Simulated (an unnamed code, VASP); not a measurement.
# Cross-check of Hf between VASP and the unnamed code

One calculation is typed for both programs; each brings its own data sets and cutoff. How far apart do they land?

Method: plane waves, with VASP 6.6.1 beside it; single point at PBE, in the unnamed code.

This is not the structure that Hf takes at ambient pressure and room temperature (hexagonal, No. 194); it is a model or a phase of other conditions.

## 1. Starting point

The structure is cubic, space group Im-3m (No. 229). Conventional cell: a = 3.610 Å, b = 3.610 Å, c = 3.610 Å, α = 90.00°, β = 90.00°, γ = 90.00°. Hf has 8 Hf at 3.13 Å nearest.

## 2. The unnamed code: single point, PBE

The unnamed code runs on its default PAW (the set named soft_2) files.

A single point gives forces, pressure and levels at one fixed geometry, so differences don't come from the geometry; what else differs is listed under the comparison.

input.yaml reads:

```yaml
crystal:
  lattice:
    - [-1.805, 1.805, 1.805]
    - [1.805, -1.805, 1.805]
    - [1.805, 1.805, -1.805]
  atoms:
    - { symbol: Hf, position: [0.0, 0.0, 0.0] }
hamiltonian:
  xc: pbe
  pseudopotentials: { kind: paw }
kpoints:
  mp_grid: { grid: [9, 9, 9] }
scf:
  occupations: { method: fermi_dirac, width: 0.05 }
  n_extra_bands: 4
output:
  forces: true
  stress: true
  eigenvalues: true
```

Command:

```bash
$ dft run input.yaml --threads 2 --pin off --max-ram 4608MiB --backend cpu --events-out ev --progress --plain --runs-dir out
```

Numbers of over 12 decimals in the logs are rounded to 6 here.

The program printed:

```text
scf.n_extra_bands = 4 over 13 filled bands (N_el = 26.0): the run solves 17 bands
Engine: dft, aarch64-unknown-linux-gnu
Pseudopotentials: kind: paw
Pseudopotential: Hf, paw, valence charge 26, recommended cutoff 420 eV (normal), Hf.paw
Functional definition: PBE
  parameter kappa = 0.804
  parameter beta = 0.066725
  exchange = pbe_x(kappa = kappa, mu = beta*pi^2/3)
  correlation = pbe_c(beta = beta)
Crystal: 1 atoms, lattice volume = 23.523 Å³
Basis set: ecut = 420 eV, 459 PW (Γ), exchange–correlation on 48×48×48 points (8 copies of the dense FFT grid, shifted against one another)
Bands: 17, of which v1, the nominal top of the filled ones, is band 13 counted from 1 (12 counted from 0)
Symmetry: 48 space group operations
Space group: Im-3m (ITA 229), of the structure as read, at distance tolerance 2.9e-5 Å
k-points: 35 of 729
Non-local potential: Hf, projectors of the file, l = 0: 3, l = 1: 2, l = 2: 2, l = 3: 3
PAW form: soft (Blöchl's): semilocal exchange-correlation on the pseudo side does not see the compensation charge
PAW one-centre angular grid: Hf, 590 points (default); XC on 64 Gauss nodes
Initial density: superposition of atomic densities (neutral atoms: chi_scale 0, normalization atom), corrected by the library's trained network
Initial wavefunctions: pseudopotential atomic-orbital guess
Functional: x = pbe(κ = 0.804, μ = 0.219515), c = pbe(β = 0.066725)
SCF iter   1: F=—  HF=-15721.163757 eV  |F-HF|=—  |Δ(HF+E_count)|=         —  Δρ=2.44e-3  dr2=6.76e-4  ethr=1.77e-3  ⟨swp⟩=5.3  Hψ=2507  notcnv=0
preconditioner: auto → Kerker (q_TF=auto, 2.774 Å⁻¹)  [metal: Δε(μ)=0.012 eV  Ē_g=18.398 eV  σ=0.050 eV  W_gap=0.06  n_scr=12 (ndim 8)  ℏωp=37.5 eV  f_vac=0.000  D(μ)=2.79/eV (n_scr^D=42)]
SCF iter   2: F=—  HF=-15721.163656 eV  |F-HF|=—  |Δ(HF+E_count)|=   1.01e-4  Δρ=1.47e-3  dr2=2.76e-4  ethr=2.60e-6  ⟨swp⟩=2.0  Hψ=1026  notcnv=0
SCF iter   3: F=—  HF=-15721.163697 eV  |F-HF|=—  |Δ(HF+E_count)|=   4.17e-5  Δρ=2.67e-4  dr2=1.20e-5  ethr=1.06e-6  ⟨swp⟩=2.7  Hψ=944  notcnv=0
SCF iter   4: F=—  HF=-15721.163679 eV  |F-HF|=—  |Δ(HF+E_count)|=   1.84e-5  Δρ=1.63e-4  dr2=3.98e-6  ethr=4.61e-8  ⟨swp⟩=2.1  Hψ=1043  notcnv=0
SCF iter   5: F=—  HF=-15721.163679 eV  |F-HF|=—  |Δ(HF+E_count)|=   3.17e-7  Δρ=4.80e-5  dr2=2.89e-7  ethr=1.53e-8  ⟨swp⟩=2.3  Hψ=876  notcnv=0
SCF iter   6: F=-15721.163679 eV  HF=-15721.163679 eV  |F-HF|=1.56e-8  |Δ(HF+E_count)|=   4.10e-8  Δρ=1.02e-5  dr2=2.19e-8  ethr=3.85e-10  ⟨swp⟩=4.6  Hψ=2151  notcnv=0
SCF 1 converged in 6 iterations: F = -15721.163679 eV  dr2 = 2.19e-8
  greatest PAW one-centre occupation: 0.998 electrons in one spin orbital (limit 2), on the Hf atom at site 0 (counted from 0), in its partial waves of l = 0
SCF converged after 6 iterations
Free energy (F): -15721.163679 eV
Harris-Foulkes:  -15721.163679 eV  (|F-HF|=1.56e-8)
Internal energy: -15721.141398 eV  (E = F + TS)
E sigma→0 (E₀):  -15721.152538 eV
Entropy (-TS):   -0.022282 eV (-22.282 meV/atom)
Fermi energy:    18.534331 eV
--- Per-component energies (eV) ---
  E_band       = 6.311320
  E_kinetic    = 422.658830
  E_local      = -5202.409468  (includes V_loc(G=0)·N_el)
  E_nonlocal   = -1244.667300
  E_hartree    = 2436.360666
  E_xc         = -299.357655
  E_vxc        = -265.221818  (∫ρ·V_xc dr)
  E_paw        = -6927.233129  (= ΣΔE_a)
  E_vpaw       = 1423.243535  (= ΣTr[D̂ρ^β])
  E_aug_tail   = -0.000001  (compensation charges beyond the density's cutoff)
  E_ewald      = -4906.493341
  E_smearing   = -0.022282  (= −TS)
  E_closure    = -0.000000  (closes the sum)
  Σ components = -15721.163679   (vs F -15721.163679, Δ=0.00e0)
--- Forces (eV/Å), atoms counted from 1 ---
  atom   1  Hf     0.00000000    -0.00000000     0.00000000
  max |Σ_I F_I| component: 1.68e-31 eV/Å
--- Stress (GPa, compression-positive) ---
       -4.699001       0.000000      -0.000000
       -0.000000      -4.699001       0.000000
       -0.000000       0.000000      -4.699001
  P = ⅓ Tr σ = -4.6990 GPa (-46.990 kbar)
--- Band table (eV; the first three rows and the last of 35) ---
  k-point 0: bands = [... 9 lower, 6.9074, 6.9335, 11.6316, 19.9790, 19.9790, 19.9790, 22.6197, 22.6197]
  k-point 1: bands = [... 9 lower, 6.9057, 6.9270, 12.0552, 19.6959, 19.8403, 20.4019, 22.2404, 22.6250]
  k-point 2: bands = [... 9 lower, 6.9027, 6.9188, 13.1881, 19.0709, 19.2360, 21.6201, 22.0785, 22.7184]
  k-point 34: bands = [... 9 lower, 6.9133, 6.9133, 16.2543, 16.2569, 23.5180, 23.5180, 24.5918, 24.6769]
```

Wall time 0.98 s (2 threads of Arm Neoverse N1, shared host); peak memory 0.27 GiB.

In the SCF lines HF is the Harris–Foulkes energy and dr2 the Hartree energy of the density residual, in eV; the loop may stop once dr2 is under the threshold and the program's other checks hold. Hψ counts applications of the Hamiltonian.

The run ends at a pressure of -4.70 GPa.

## 3. VASP: single point, PBE

The same cell, functional, mesh and smearing now go to VASP, with its own data sets and cutoff.

Lines of VASP's logs that name or quote its potential files are left out.

INCAR reads:

```
SYSTEM = Hf
PREC = Accurate
ENCUT = 400
EDIFF = 1E-06
NELM = 100
ISMEAR = -1
SIGMA = 0.05
LREAL = .FALSE.
ALGO = Normal
GGA = PE
NBANDS = 11
LASPH = .TRUE.
LORBIT = 11
LWAVE = .FALSE.
LCHARG = .FALSE.
KPAR = 2
ISIF = 2
```

POSCAR reads:

```
Hf
1.0
   -1.8050000000      1.8050000000      1.8050000000
    1.8050000000     -1.8050000000      1.8050000000
    1.8050000000      1.8050000000     -1.8050000000
Hf
1
Direct
    0.0000000000      0.0000000000      0.0000000000
```

KPOINTS reads:

```
Automatic mesh
0
Gamma
9 9 9
0 0 0
```

PAW data sets: Hf_pv (PBE family, release 64).

Command:

```bash
$ mpirun -np 2 vasp_std
```

The program printed:

```text
[banner, memory and clock lines left out]
running    2 mpi-ranks, on    1 nodes
 distrk:  each k-point on    1 cores,    2 groups
 distr:  one band on    1 cores,    1 groups

 POSCAR found type information on POSCAR Hf
 POSCAR found :  1 types and       1 ions
 LDA part: xc-table for (Slater+PW92), standard interpolation
 POSCAR, INCAR and KPOINTS ok, starting setup
 FFT: planning ... GRIDC
 FFT: planning ... GRID_SOFT
 FFT: planning ... GRID
 WAVECAR not read
 entering main loop
       N       E                     dE             d eps       ncg     rms          rms(c)
DAV:   1     0.108787656907E+02    0.10879E+02   -0.48337E+03   778   0.677E+02
DAV:   2    -0.962890424319E+01   -0.20508E+02   -0.19849E+02   911   0.137E+02
DAV:   3    -0.101018391898E+02   -0.47293E+00   -0.46772E+00   939   0.150E+01
DAV:   4    -0.101038087416E+02   -0.19696E-02   -0.19694E-02   894   0.118E+00
DAV:   5    -0.101038227148E+02   -0.13973E-04   -0.13973E-04   948   0.818E-02    0.448E+01
DAV:   6    -0.981439216109E+01    0.28943E+00   -0.24987E-01   854   0.365E+00    0.257E+01
DAV:   7    -0.972563523963E+01    0.88757E-01   -0.34195E-01   878   0.406E+00    0.974E-01
DAV:   8    -0.972123319313E+01    0.44020E-02   -0.22711E-02   854   0.110E+00    0.464E-01
DAV:   9    -0.972119070212E+01    0.42491E-04   -0.37459E-04   973   0.173E-01    0.541E-02
DAV:  10    -0.972119826745E+01   -0.75653E-05   -0.28857E-05   930   0.407E-02    0.258E-02
DAV:  11    -0.972119848849E+01   -0.22104E-06   -0.33298E-06   919   0.134E-02
   1 F= -.97211985E+01 E0= -.97099864E+01  d E =-.224242E-01
```

OUTCAR, selected parts (step 3):

```text
ion  position               nearest neighbor table
   1  0.000  0.000  0.000-

  LATTYP: Found a body centered cubic cell.
 ALAT       =     3.6100000000

 Subroutine GETGRP returns: Found 48 space group operations
 (whereof 48 operations were pure point group operations)

The static configuration has the point symmetry O_h .

 Found     35 irreducible k-points:

   k-points           NKPTS =     35   k-points in BZ     NKDIM =     35   number of bands    NBANDS=     11

   dimension x,y,z NGX =    20 NGY =   20 NGZ =   20
   dimension x,y,z NGXF=    40 NGYF=   40 NGZF=   40

   ENCUT  =  400.0 eV  29.40 Ry    5.42 a.u.   5.10  5.10  5.10*2*pi/ulx,y,z

   NELECT =      10.0000    total number of electrons

 k-points in reciprocal lattice and weights: Automatic mesh
   0.00000000  0.00000000  0.00000000       0.001
   0.11111111  0.00000000  0.00000000       0.016
   0.22222222  0.00000000  0.00000000       0.016
   0.33333333  0.00000000  0.00000000       0.016
   0.44444444  0.00000000  0.00000000       0.016
   0.11111111  0.11111111  0.00000000       0.033
   0.22222222  0.11111111  0.00000000       0.066
   0.33333333  0.11111111  0.00000000       0.066
   0.44444444  0.11111111  0.00000000       0.033
[...]
-0.44444444 -0.44444444  0.33333333       0.011
  -0.44444444  0.44444444  0.44444444       0.008

 average (electrostatic) potential at core
       1 -37.8752

 E-fermi :   4.2779

 k-point     1 :       0.0000    0.0000    0.0000
  band No.  band energies     occupation
      1     -25.7872      2.00000
      2     -25.7872      2.00000
      3     -25.7872      2.00000
      4      -2.6289      2.00000
      5       5.7294      0.00000
      6       5.7294      0.00000
      7       5.7294      0.00000
      8       8.3668      0.00000
      9       8.3668      0.00000
    ...

 k-point     2 :       0.1111    0.0000    0.0000
  band No.  band energies     occupation
      1     -25.8724      2.00000
      2     -25.8142      2.00000
      3     -25.7874      2.00000
      4      -2.2047      2.00000
      5       5.4441      0.00000
      6       5.5868      0.00000
      7       6.1487      0.00000
      8       7.9837      0.00000
      9       8.3695      0.00000
    ...

 k-point     3 :       0.2222    0.0000    0.0000
  band No.  band energies     occupation
      1     -26.0823      2.00000
      2     -25.8821      2.00000
      3     -25.7880      2.00000
      4      -1.0705      2.00000
      5       4.8171      0.00004
      6       4.9749      0.00000
      7       7.3600      0.00000
      8       7.8222      0.00000
      9       8.4586      0.00000
    ...

  Total       -0.7512643     -0.7512643     -0.7512643     -0.0000000     -0.0000000      0.0000000
  in kB      -51.1695653    -51.1695653    -51.1695653     -0.0000000     -0.0000000      0.0000000
  external PRESSURE =     -51.1695653 kB  Pullay stress =       0.0000000 kB

  energy-cutoff  :      400.00
  volume of cell :       23.52
      direct lattice vectors                 reciprocal lattice vectors
    -1.805000000  1.805000000  1.805000000     0.000000000  0.277008310  0.277008310
     1.805000000 -1.805000000  1.805000000     0.277008310  0.000000000  0.277008310
     1.805000000  1.805000000 -1.805000000     0.277008310  0.277008310  0.000000000

 POSITION                                       TOTAL-FORCE (eV/Angst)
 -----------------------------------------------------------------------------------
      0.00000      0.00000      0.00000        -0.000000     -0.000000     -0.000000
 -----------------------------------------------------------------------------------
    total drift:                                0.000000     -0.000000      0.000000

  FREE ENERGIE OF THE ION-ELECTRON SYSTEM (eV)
  ---------------------------------------------------
  free  energy   TOTEN  =        -9.7211984885 eV

  energy  without entropy=       -9.6987742537  energy(sigma->0) =       -9.70998637

 total charge
# of ion       s       p       d       tot
------------------------------------------
    1        0.373   6.347   1.521   8.240

[... 3 further parts left out ...]
```

The k-mesh is coarse for a metal. Harder data sets than Hf_pv exist (the GW ones), and pressures, volumes and forces can shift noticeably with them. At this level the cell is under a tension of 5.1 GPa, so at these settings it is away from equilibrium.

## 4. Side by side

Known differences besides the potentials themselves: the data sets hold 26 valence electrons in the unnamed code (default PAW (the set named soft_2) files) and 10 in VASP; the cutoff is 420 eV in the unnamed code and 400 eV in VASP. Total energies have different zeros and are not compared.

The two programs side by side:

```tsv
quantity	unnamed code	VASP	difference
pressure (GPa)	-4.70	-5.12	+0.42
```

## 5. Results

| Item | Value |
| --- | --- |
| difference in pressure (single point, PBE) | 0.42 GPa |

In words: The difference in pressure is 0.42 GPa (single point, PBE), within the 1 GPa picked in this series as the mark of a large difference. How closely two codes agree says nothing of how well the functional describes the real material.

[Lines on the potential files, build, host, timing and source positions are cut from VASP's logs without a mark.]

[Logs are printed without paths, hosts, clocks, repeated set-up lines and the standing remarks that a program may print on its own settings, such as how far it seeks lower states.]

[Hosts, paths, dates, database ids (printed as entryN), source tags and the programs' standing remarks are cut or masked in the printed files.]
